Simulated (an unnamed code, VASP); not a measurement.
**Cross-check of MgO between VASP and the unnamed code**

Aim: how closely do two programs agree when they are given the same cell, functional and k mesh?

Main program and level: unnamed code; plane waves, with VASP 6.6.1 beside it; band structure at PBE0 and band structure at PBE-EpsX.

### Step 1. The starting structure

The structure is cubic, space group Fm-3m (No. 225). Conventional cell: a = 4.212 Å, b = 4.212 Å, c = 4.212 Å, α = 90.00°, β = 90.00°, γ = 90.00°. Mg has 6 O at 2.11 Å nearest. Nearest to O lie 6 Mg at 2.11 Å. Farther neighbours and most contacts between anions are not listed.

Structure file:

```cif
data_structure
_symmetry_space_group_name_H-M 'Fm-3m'
_symmetry_Int_Tables_number 225
_cell_length_a 4.2121
_cell_length_b 4.2121
_cell_length_c 4.2121
_cell_angle_alpha 90.000
_cell_angle_beta 90.000
_cell_angle_gamma 90.000
_cell_volume 74.73
loop_
_atom_site_label
_atom_site_type_symbol
_atom_site_symmetry_multiplicity
_atom_site_Wyckoff_symbol
_atom_site_fract_x
_atom_site_fract_y
_atom_site_fract_z
_atom_site_occupancy
Mg1 Mg 4 a 0.00000 0.00000 0.00000 1
O1 O 4 b 0.50000 0.00000 0.00000 1
```

### Step 2. VASP: band structure, PBE0

Levels along a path test the potential and the projectors away from the mesh points.

Lines of VASP's logs that name or quote its potential files are left out.

INCAR

```
SYSTEM = MgO
PREC = Accurate
ENCUT = 520
EDIFF = 1E-06
NELM = 100
ISMEAR = 0
SIGMA = 0.02
LREAL = .FALSE.
ALGO = Normal
LHFCALC = .TRUE.
AEXX = 0.25
GGA = PE
LASPH = .TRUE.
NBANDS = 10
PRECFOCK = Fast
HFRCUT = -1
LORBIT = 11
LWAVE = .FALSE.
LCHARG = .FALSE.
KPAR = 4
```

POSCAR

```
MgO
1.0
    0.0000000000      2.1060700000      2.1060700000
    2.1060700000      0.0000000000      2.1060700000
    2.1060700000      2.1060700000      0.0000000000
Mg O
1 1
Direct
    0.0000000000      0.0000000000      0.0000000000
    0.5000000000      0.5000000000      0.5000000000
```

KPOINTS

```
Automatic mesh
0
Gamma
6 6 6
0 0 0
```

KPOINTS_OPT

```
Line mode
6
Line-mode
Reciprocal
  0.00000000   0.00000000   0.00000000 GAMMA
  0.50000000   0.00000000   0.50000000 X

  0.50000000   0.00000000   0.50000000 X
  0.50000000   0.25000000   0.75000000 W

  0.50000000   0.25000000   0.75000000 W
  0.37500000   0.37500000   0.75000000 K

  0.37500000   0.37500000   0.75000000 K
  0.00000000   0.00000000   0.00000000 GAMMA

  0.00000000   0.00000000   0.00000000 GAMMA
  0.50000000   0.50000000   0.50000000 L

  0.50000000   0.50000000   0.50000000 L
  0.62500000   0.25000000   0.62500000 U

  0.62500000   0.25000000   0.62500000 U
  0.50000000   0.25000000   0.75000000 W

  0.50000000   0.25000000   0.75000000 W
  0.50000000   0.50000000   0.50000000 L

  0.50000000   0.50000000   0.50000000 L
  0.37500000   0.37500000   0.75000000 K

  0.62500000   0.25000000   0.62500000 U
  0.50000000   0.00000000   0.50000000 X
```

The projector-augmented-wave data sets are Mg and O (PBE family, release 64).

Run with:

```
mpirun -np 4 vasp_std
```

Numbers of over 12 decimals in the logs are rounded to 6 here.

The log of the run:

```text
[banner, memory and clock lines left out]
running    4 mpi-ranks, on    1 nodes
 distrk:  each k-point on    1 cores,    4 groups
 distr:  one band on    1 cores,    1 groups

 POSCAR found type information on POSCAR MgO
 POSCAR found :  2 types and       2 ions
 LDA part: xc-table for (Slater+PW92), standard interpolation
 found WAVECAR, reading the header
 POSCAR, INCAR and KPOINTS ok, starting setup
 FFT: planning ... GRIDC
 FFT: planning ... GRID_SOFT
 FFT: planning ... GRID
 HFRCUT set to (new)   9.876533
 reading WAVECAR
 the WAVECAR file was read successfully
 initial charge from wavefunction
 entering main loop
       N       E                     dE             d eps       ncg     rms          rms(c)
DAV:   1    -0.147818063394E+02   -0.14782E+02   -0.32716E-01   320   0.399E+00    0.276E-01
DAV:   2    -0.147839313396E+02   -0.21250E-02   -0.35111E-03   336   0.475E-01    0.197E-01
DAV:   3    -0.147834421698E+02    0.48917E-03   -0.56979E-04   334   0.150E-01    0.127E-01
DAV:   4    -0.147833049099E+02    0.13726E-03   -0.85666E-05   324   0.704E-02    0.797E-02
DAV:   5    -0.147832519536E+02    0.52956E-04   -0.17605E-05   328   0.513E-02    0.456E-02
DAV:   6    -0.147832345319E+02    0.17422E-04   -0.75444E-06   324   0.329E-02    0.256E-02
DAV:   7    -0.147832287379E+02    0.57940E-05   -0.21731E-06   324   0.170E-02    0.149E-02
DAV:   8    -0.147832267871E+02    0.19509E-05   -0.87796E-07   162   0.987E-03    0.895E-03
DAV:   9    -0.147832261471E+02    0.63995E-06   -0.35121E-07   160   0.687E-03
   1 F= -.14783226E+02 E0= -.14783226E+02  d E =-.823467E-44
 Start KPOINTS_OPT (optional k-point list driver)
k-point batch [1-16\60]
       N       E                     dE             ncg
DAV:   1    -0.104973492118E+03   -0.53335E+04      376
DAV:   2    -0.557532471917E+03   -0.45256E+03      356
DAV:   3    -0.569860772617E+03   -0.12328E+02      368
DAV:   4    -0.569955933722E+03   -0.95161E-01      360
DAV:   5    -0.569956149285E+03   -0.21556E-03      368
DAV:   6    -0.569956150227E+03   -0.94217E-06      382
[...]
k-point batch [49-60\60]
       N       E                     dE             ncg
DAV:   1     0.122910665280E+04   -0.45364E+04      296
DAV:   2     0.925754736374E+03   -0.30335E+03      262
DAV:   3     0.917879009906E+03   -0.78757E+01      280
DAV:   4     0.917821222096E+03   -0.57788E-01      278
DAV:   5     0.917821085420E+03   -0.13668E-03      298
DAV:   6     0.917821084902E+03   -0.51746E-06      278
```

Parts of OUTCAR (step 2):

```text
ion  position               nearest neighbor table
   1  0.000  0.000  0.000-   2 2.11   2 2.11   2 2.11   2 2.11   2 2.11   2 2.11
   2  0.500  0.500  0.500-   1 2.11   1 2.11   1 2.11   1 2.11   1 2.11   1 2.11

  LATTYP: Found a face centered cubic cell.
 ALAT       =     4.2121400000

 Subroutine GETGRP returns: Found 48 space group operations
 (whereof 48 operations were pure point group operations)

The static configuration has the point symmetry O_h .

 Found     16 irreducible k-points:

   k-points           NKPTS =     16   k-points in BZ     NKDIM =    216   number of bands    NBANDS=     10

   dimension x,y,z NGX =    24 NGY =   24 NGZ =   24
   dimension x,y,z NGXF=    48 NGYF=   48 NGZF=   48

   ENCUT  =  520.0 eV  38.22 Ry    6.18 a.u.   5.54  5.54  5.54*2*pi/ulx,y,z

   NELECT =       8.0000    total number of electrons

 k-points in reciprocal lattice and weights: Automatic mesh
   0.00000000  0.00000000  0.00000000       0.005
   0.16666667  0.00000000  0.00000000       0.037
   0.33333333  0.00000000  0.00000000       0.037
   0.50000000  0.00000000  0.00000000       0.019
   0.16666667  0.16666667  0.00000000       0.028
   0.33333333  0.16666667  0.00000000       0.111
   0.50000000  0.16666667  0.00000000       0.111
  -0.33333333  0.16666667  0.00000000       0.111
  -0.16666667  0.16666667  0.00000000       0.056
[...]
-0.33333333  0.33333333  0.16666667       0.111
  -0.33333333  0.50000000  0.16666667       0.056

  exchange ACFDT corr.  =         0.00000000  see jH, gK, PRB 81, 115126

 average (electrostatic) potential at core
       1 -30.3683       2 -62.9868

 E-fermi :   1.7394

 k-point     1 :       0.0000    0.0000    0.0000
  band No.  band energies     occupation
      1     -17.3006      2.00000
      2       1.5467      2.00000
      3       1.5467      2.00000
      4       1.5468      2.00000
      5       8.7306      0.00000
      6      20.0811      0.00000
      7      20.0811      0.00000
      8      20.0811      0.00000
      9      23.9765      0.00000
    ...

 k-point     2 :       0.1667    0.0000    0.0000
  band No.  band energies     occupation
      1     -17.0025      2.00000
      2      -0.0302      2.00000
      3       1.3543      2.00000
      4       1.3543      2.00000
      5      10.2095      0.00000
      6      17.7164      0.00000
      7      20.6898      0.00000
      8      20.6898      0.00000
      9      24.6635      0.00000
    ...

 k-point     3 :       0.3333    0.0000    0.0000
  band No.  band energies     occupation
      1     -16.3340      2.00000
      2      -2.3829      2.00000
      3       0.9955      2.00000
      4       0.9955      2.00000
      5      11.7828      0.00000
      6      16.7343      0.00000
      7      20.9226      0.00000
      8      20.9226      0.00000
      9      25.4242      0.00000
    ...

  energy-cutoff  :      520.00
  volume of cell :       18.68
      direct lattice vectors                 reciprocal lattice vectors
     0.000000000  2.106070000  2.106070000    -0.237409013  0.237409013  0.237409013
     2.106070000  0.000000000  2.106070000     0.237409013 -0.237409013  0.237409013
     2.106070000  2.106070000  0.000000000     0.237409013  0.237409013 -0.237409013

 POSITION                                       TOTAL-FORCE (eV/Angst)
 -----------------------------------------------------------------------------------
      0.00000      0.00000      0.00000         0.000000     -0.000000      0.000000
      2.10607      2.10607      2.10607        -0.000000      0.000000     -0.000000
 -----------------------------------------------------------------------------------
    total drift:                               -0.000000     -0.000000     -0.000000

  FREE ENERGIE OF THE ION-ELECTRON SYSTEM (eV)
  ---------------------------------------------------
  free  energy   TOTEN  =       -14.7832261471 eV

  energy  without entropy=      -14.7832261471  energy(sigma->0) =      -14.78322615

 total charge
# of ion       s       p       d       tot
------------------------------------------
    1        0.144   0.177   0.078   0.399
    2        1.547   3.586   0.000   5.133
--------------------------------------------------
tot          1.690   3.763   0.078   5.531

[... 3 further parts left out ...]
```

### Step 3. The unnamed code: band structure, PBE0

The unnamed code runs on its default PAW (the set named soft_2) files.

The same cell, functional, mesh and smearing now go to the unnamed code, which takes its cutoff from its data sets.

input.yaml

```yaml
crystal:
  lattice:
    - [0.0, 2.10607, 2.10607]
    - [2.10607, 0.0, 2.10607]
    - [2.10607, 2.10607, 0.0]
  atoms:
    - { symbol: Mg, position: [0.0, 0.0, 0.0] }
    - { symbol: O, position: [0.5, 0.5, 0.5] }
hamiltonian:
  xc: pbe0
  pseudopotentials: { kind: paw }
kpoints:
  mp_grid: { grid: [6, 6, 6] }
  band_path:
    path:
      - [0.0, 0.0, 0.0]
      - [0.5, 0.0, 0.5]
      - [0.5, 0.2, 0.7]
      - [0.4, 0.35, 0.75]
      - [0.15, 0.15, 0.3]
      - [0.2, 0.2, 0.2]
      - [0.55, 0.4, 0.55]
      - [0.6, 0.25, 0.65]
      - [0.5, 0.25, 0.75]
      - [0.5, 0.5, 0.5]
      - [0.375, 0.375, 0.75]
      - [0.5, 0.0, 0.5]
    npoints: 1
scf:
  occupations: { method: gaussian, width: 0.02 }
  n_extra_bands: 7
output:
  forces: true
  stress: true
  eigenvalues: true
```

Run with:

```
dft run input.yaml --threads 4 --pin off --max-ram 9216MiB --backend cpu --events-out ev --progress --plain --runs-dir out
```

The log of the run:

```text
Warning: output.stress: scf.convergence.dr2_threshold = 1e-7 eV (the SCF's general default) is looser than the 2e-10 eV advised for a printed stress (1e-10 eV for each atom of the cell: 2). What an SCF threshold leaves in a stress goes as its square root, and in the free energy as the threshold itself, and one threshold admits the most on a small cell: [figures from the program's tests cut] Set scf.convergence.dr2_threshold to 2e-10 eV or tighter. The threshold is an SCF's pass mark: one that does not reach it within its budget of iterations ends unconverged, or closes short of it on a stop that the run arms, and scf.convergence.dr2_threshold's page says what that costs each kind of run
Warning: output.stress: scf.exx.energy_threshold = 1e-6 eV is looser than the 2e-8 eV advised for a stress under a hybrid functional (1e-8 eV for each atom of the cell: 2). Every SCF of the exchange loop can meet its threshold on dr2 while the loop round them stops early: no threshold on dr2 bounds what that leaves in the stress. Set scf.exx.energy_threshold to 2e-8 eV or tighter. The threshold is the loop's pass mark: a loop that does not reach it within its budget of cycles ends unconverged, and scf.exx.energy_threshold's page has the law
scf.n_extra_bands = 7 over 8 filled bands (N_el = 16.0): the run solves 15 bands
Engine: dft, aarch64-unknown-linux-gnu
Pseudopotentials: kind: paw
Pseudopotential: Mg, paw, valence charge 10, recommended cutoff 420 eV (normal), Mg.paw
Pseudopotential: O, paw, valence charge 6, recommended cutoff 420 eV (normal), O.paw
Functional definition: PBE0
  parameter a = 0.25
  parameter kappa = 0.804
  parameter beta = 0.066725
  exchange = (1 - a)*pbe_x(kappa = kappa, mu = beta*pi^2/3) + a*exact_x
  correlation = pbe_c(beta = beta)
Crystal: 2 atoms, lattice volume = 18.683 Å³
Basis set: ecut = 420 eV, 339 PW (Γ), exchange–correlation on 40×40×40 points (8 copies of the dense FFT grid, shifted against one another)
Bands: 15, of which v1, the nominal top of the filled ones, is band 8 counted from 1 (7 counted from 0)
Symmetry: 48 space group operations
Space group: Fm-3m (ITA 225), of the structure as read, at distance tolerance 2.7e-5 Å
k-points: 16 of 216
Non-local potential: Mg, projectors of the file, l = 0: 3, l = 1: 2, l = 2: 1
Non-local potential: O, projectors of the file, l = 0: 2, l = 1: 2, l = 2: 1
PAW form: soft (Blöchl's): semilocal exchange-correlation on the pseudo side does not see the compensation charge
PAW frozen core: Mg, regenerated for the run's functional, and the local potential with it (the file was generated under x = pbe(κ = 0.804, μ = 0.219515), c = pbe(β = 0.066725))
PAW frozen core: O, regenerated for the run's functional, and the local potential with it (the file was generated under x = pbe(κ = 0.804, μ = 0.219515), c = pbe(β = 0.066725))
PAW one-centre angular grid: Mg, 110 points (default); XC on 64 Gauss nodes
PAW one-centre angular grid: O, 110 points (default); XC on 64 Gauss nodes
Initial density: superposition of atomic densities (neutral atoms: chi_scale 0, normalization atom), corrected by the library's trained network
Initial wavefunctions: pseudopotential atomic-orbital guess
Functional: x = pbe(κ = 0.804, μ = 0.219515), c = pbe(β = 0.066725), warm-up for x = 0.75 pbe(κ = 0.804, μ = 0.219515) + 0.25 exact, c = pbe(β = 0.066725)
SCF iter   1: F=—  HF=-2494.130937 eV  |F-HF|=—  |Δ(HF+E_count)|=         —  Δρ=6.23e-4  dr2=2.26e-5  ethr=1.77e-3  ⟨swp⟩=2.1  Hψ=1557  notcnv=0
preconditioner: auto → none  [insulator: Δε(μ)=4.740 eV  Ē_g=22.661 eV  σ=0.020 eV  W_gap=1.00  n_scr=8 (ndim 8)  ℏωp=24.3 eV  f_vac=0.000  D(μ)=0.00/eV (n_scr^D=0)]
SCF iter   2: F=-2494.131092 eV  HF=-2494.131053 eV  |F-HF|=3.93e-5  |Δ(HF+E_count)|=   1.15e-4  Δρ=2.92e-4  dr2=3.66e-6  ethr=1.42e-7  ⟨swp⟩=3.5  Hψ=447  notcnv=0  defer=5
SCF 1 stopped early in 2 iterations: F = -2494.131092 eV  dr2 = 3.66e-6
  greatest PAW one-centre occupation: 1.000 electrons in one spin orbital (limit 2), on the Mg atom at site 0 (counted from 0), in its partial waves of l = 0
Initial density: handed on by an earlier stage of this run
Initial wavefunctions: those handed on with the density
Functional: x = 0.75 pbe(κ = 0.804, μ = 0.219515) + 0.25 exact, c = pbe(β = 0.066725)
Frozen-core exchange: fock
SCF iter   1: F=—  HF=-2494.599372 eV  |F-HF|=—  |Δ(HF+E_count)|=         —  Δρ=7.38e-3  dr2=5.40e-3  ethr=2.29e-7  ⟨swp⟩=6.1  Hψ=1135  notcnv=0
preconditioner: auto → none  [insulator: Δε(μ)=7.180 eV  Ē_g=26.104 eV  σ=0.020 eV  W_gap=1.00  n_scr=8 (ndim 8)  ℏωp=24.3 eV  f_vac=0.000  D(μ)=0.00/eV (n_scr^D=0)]
SCF iter   2: F=—  HF=-2494.597246 eV  |F-HF|=—  |Δ(HF+E_count)|=   2.13e-3  Δρ=3.67e-3  dr2=1.30e-3  ethr=2.29e-7  ⟨swp⟩=3.8  Hψ=534  notcnv=0
SCF iter   3: F=—  HF=-2494.601071 eV  |F-HF|=—  |Δ(HF+E_count)|=   3.83e-3  Δρ=1.71e-3  dr2=6.19e-4  ethr=2.29e-7  ⟨swp⟩=3.9  Hψ=618  notcnv=0
SCF iter   4: F=—  HF=-2494.600908 eV  |F-HF|=—  |Δ(HF+E_count)|=   1.63e-4  Δρ=6.03e-4  dr2=5.56e-5  ethr=2.29e-7  ⟨swp⟩=3.9  Hψ=601  notcnv=0
iter 5 solved again at ethr=1.10e-8 eV; its pass at ethr=2.29e-7 eV (dr2=1.76e-6 eV) is discarded
SCF iter   5: F=-2494.600932 eV  HF=-2494.600936 eV  |F-HF|=3.59e-6  |Δ(HF+E_count)|=   2.75e-5  Δρ=1.12e-4  dr2=3.64e-6  ethr=1.10e-8  ⟨swp⟩=2.8  Hψ=791  notcnv=0
SCF 2 stopped early in 5 iterations: F = -2494.600932 eV  dr2 = 3.64e-6
hybrid outer 1: dexx = +4.337e-3 eV, tail = 5.15e-5 eV
Frozen-core exchange: fock
SCF iter   1: F=—  HF=-2494.600958 eV  |F-HF|=—  |Δ(HF+E_count)|=         —  Δρ=1.64e-4  dr2=7.03e-6  ethr=1.61e-6  ⟨swp⟩=2.1  Hψ=482  notcnv=0
preconditioner: auto → none  [insulator: Δε(μ)=7.225 eV  Ē_g=26.087 eV  σ=0.020 eV  W_gap=1.00  n_scr=8 (ndim 8)  ℏωp=24.3 eV  f_vac=0.000  D(μ)=0.00/eV (n_scr^D=0)]
SCF iter   2: F=—  HF=-2494.600956 eV  |F-HF|=—  |Δ(HF+E_count)|=   1.64e-6  Δρ=1.41e-5  dr2=5.84e-8  ethr=3.13e-8  ⟨swp⟩=3.0  Hψ=425  notcnv=0
SCF iter   3: F=—  HF=-2494.600956 eV  |F-HF|=—  |Δ(HF+E_count)|=   1.46e-7  Δρ=8.31e-6  dr2=1.38e-8  ethr=1.38e-10  ⟨swp⟩=4.1  Hψ=640  notcnv=0
SCF iter   4: F=-2494.600956 eV  HF=-2494.600956 eV  |F-HF|=6.91e-11  |Δ(HF+E_count)|=   4.30e-9  Δρ=8.63e-7  dr2=8.77e-11  ethr=5.70e-11  ⟨swp⟩=3.0  Hψ=441  notcnv=0
SCF 3 converged in 4 iterations: F = -2494.600956 eV  dr2 = 8.77e-11
  Residual-converged pass: ⟨swp⟩=2.8  Hψ=378  notcnv=0  max |occ|·‖R‖ = 2.4e-6 eV (tolerance 2.4e-6 eV)  dr2=8.92e-11  dr2_onsite=1.23e-11  max |Δocc| = 0.0e0
hybrid outer 2: dexx = +1.650e-7 eV, tail = 1.24e-8 eV, Δε = 4.98e-3 eV (about 1.89e-4 eV left of the loop's levels)
NSCF: frozen V_eff on 12 k-points
hybrid SCF converged: 2 outer / 9 inner (+2 warm-up), last move |dexx| = 1.65e-7 eV, tail = 1.24e-8 eV
Stability not checked: this state was not tested for a lower state beside it, because the functional holds exact exchange (a hybrid, or Hartree-Fock), whose exchange loop this test does not read (fock_operator; see scf.lower_state_search)
Free energy (F): -2494.600956 eV
Frozen-core exchange: fock
Harris-Foulkes:  -2494.600956 eV  (|F-HF|=6.91e-11)
Internal energy: -2494.600956 eV  (E = F + TS)
E sigma→0 (E₀):  -2494.600956 eV
Fermi energy:    10.100663 eV
--- Per-component energies (eV) ---
  E_band       = -346.618134
  E_kinetic    = 256.835864
  E_local      = -1602.938097  (includes V_loc(G=0)·N_el)
  E_nonlocal   = 141.225077
  E_hartree    = 555.351756
  E_xc         = -81.373274
  E_vxc        = -104.248288  (∫ρ·V_xc dr)
  E_exx        = -78.189748  (= α·E_x^exact, valence–valence)
  E_paw        = -396.112417  (= ΣΔE_a)
  E_vpaw       = 8.180689  (= ΣTr[D̂ρ^β])
  E_aug_tail   = 0.002501  (compensation charges beyond the density's cutoff)
  E_ewald      = -1289.342815
  E_core_change = -0.059803  (= ΣΔE_core)
  E_smearing   = -0.000000  (= −TS)
  E_closure    = -0.000000  (closes the sum)
  Σ components = -2494.600956   (vs F -2494.600956, Δ=0.00e0)
--- Forces (eV/Å), atoms counted from 1 ---
  atom   1  Mg    -0.00000000     0.00000000    -0.00000000
  atom   2  O      0.00000000    -0.00000000     0.00000000
  max |Σ_I F_I| component: 1.74e-29 eV/Å
--- Stress (GPa, compression-positive) ---
       -1.174095       0.000000      -0.000000
        0.000000      -1.174095       0.000000
        0.000000      -0.000000      -1.174095
  P = ⅓ Tr σ = -1.1741 GPa (-11.741 kbar)
--- Band table (eV; the first three rows and the last of 16) ---
  k-point 0: bands = [... 4 lower, -12.3491, 6.4890, 6.4890, 6.4890, 13.7123, 25.0555, 25.0555, 25.0555, ... 3 higher]
  k-point 1: bands = [... 4 lower, -12.0418, 4.9170, 6.2968, 6.2968, 15.1883, 22.6756, 25.6664, 25.6664, ... 3 higher]
  k-point 2: bands = [... 4 lower, -11.3550, 2.5725, 5.9390, 5.9390, 16.7570, 21.6971, 25.9290, 25.9290, ... 3 higher]
  k-point 15: bands = [... 4 lower, -10.6802, 2.6738, 4.0819, 4.6897, 19.6846, 20.7322, 21.9057, 26.0364, ... 3 higher]
```

It took 8.2 s on 4 threads of Arm Neoverse V1, shared host; peak memory 0.54 GiB.

### Step 4. Side by side

Known differences besides the PAW data sets themselves: exact exchange at q = 0 is treated differently, which shows on coarse meshes; VASP keeps PBE cores, the unnamed code makes them for the functional; the data sets hold 16 valence electrons in the unnamed code (default PAW (the set named soft_2) files) and 8 in VASP; the cutoff is 420 eV in the unnamed code and 520 eV in VASP; VASP takes a coarser grid for exact exchange (PRECFOCK = Fast). Total energies have different zeros and are not compared.

Compared:

```
                     quantity  unnamed  VASP  difference
gap over the path points (eV)   7.223  7.184      +0.040
```

Levels at points of the path, from each program's valence-band top (eV; 3 filled, then empty):

```
k (reciprocal lattice)                        unnamed                           VASP
     0.000 0.000 0.000      0.00 0.00 0.00 7.22 18.57      0.00 0.00 0.00 7.18 18.53
     0.500 0.000 0.500  -4.38 -1.47 -1.47 11.63 12.71  -4.41 -1.48 -1.48 11.61 12.62
     0.500 0.200 0.700  -3.58 -2.71 -1.86 13.71 14.71  -3.60 -2.73 -1.87 13.69 14.62
     0.400 0.350 0.750  -3.72 -2.90 -1.31 12.83 14.67  -3.75 -2.91 -1.32 12.80 14.60
     0.150 0.150 0.300   -2.47 -0.82 -0.29 9.93 15.14   -2.48 -0.82 -0.29 9.89 15.12
     0.200 0.200 0.200   -2.07 -0.26 -0.26 9.13 15.77   -2.08 -0.26 -0.26 9.09 15.75
     0.550 0.400 0.550  -4.62 -1.51 -0.86 11.47 15.41  -4.63 -1.51 -0.86 11.45 15.39
     0.600 0.250 0.650  -3.72 -2.90 -1.31 12.83 14.67  -3.75 -2.91 -1.32 12.80 14.60
     0.500 0.250 0.750  -3.17 -3.17 -1.91 14.45 14.45  -3.19 -3.19 -1.91 14.43 14.43
     0.500 0.500 0.500  -4.95 -0.72 -0.72 10.45 15.67  -4.96 -0.72 -0.72 10.42 15.64
```

Among the levels compared (up to four filled and three empty ones at each point), filled levels agree within 32 meV and empty ones within 84 meV.

(Continued in part 2 of 2.)

[Lines on the potential files, build, host, timing and source positions are cut from VASP's logs without a mark.]

[Logs are printed without paths, hosts, clocks, repeated set-up lines and the standing remarks that a program may print on its own settings, such as how far it seeks lower states.]

[Hosts, paths, dates, database ids (printed as entryN), source tags and the programs' standing remarks are cut or masked in the printed files.]
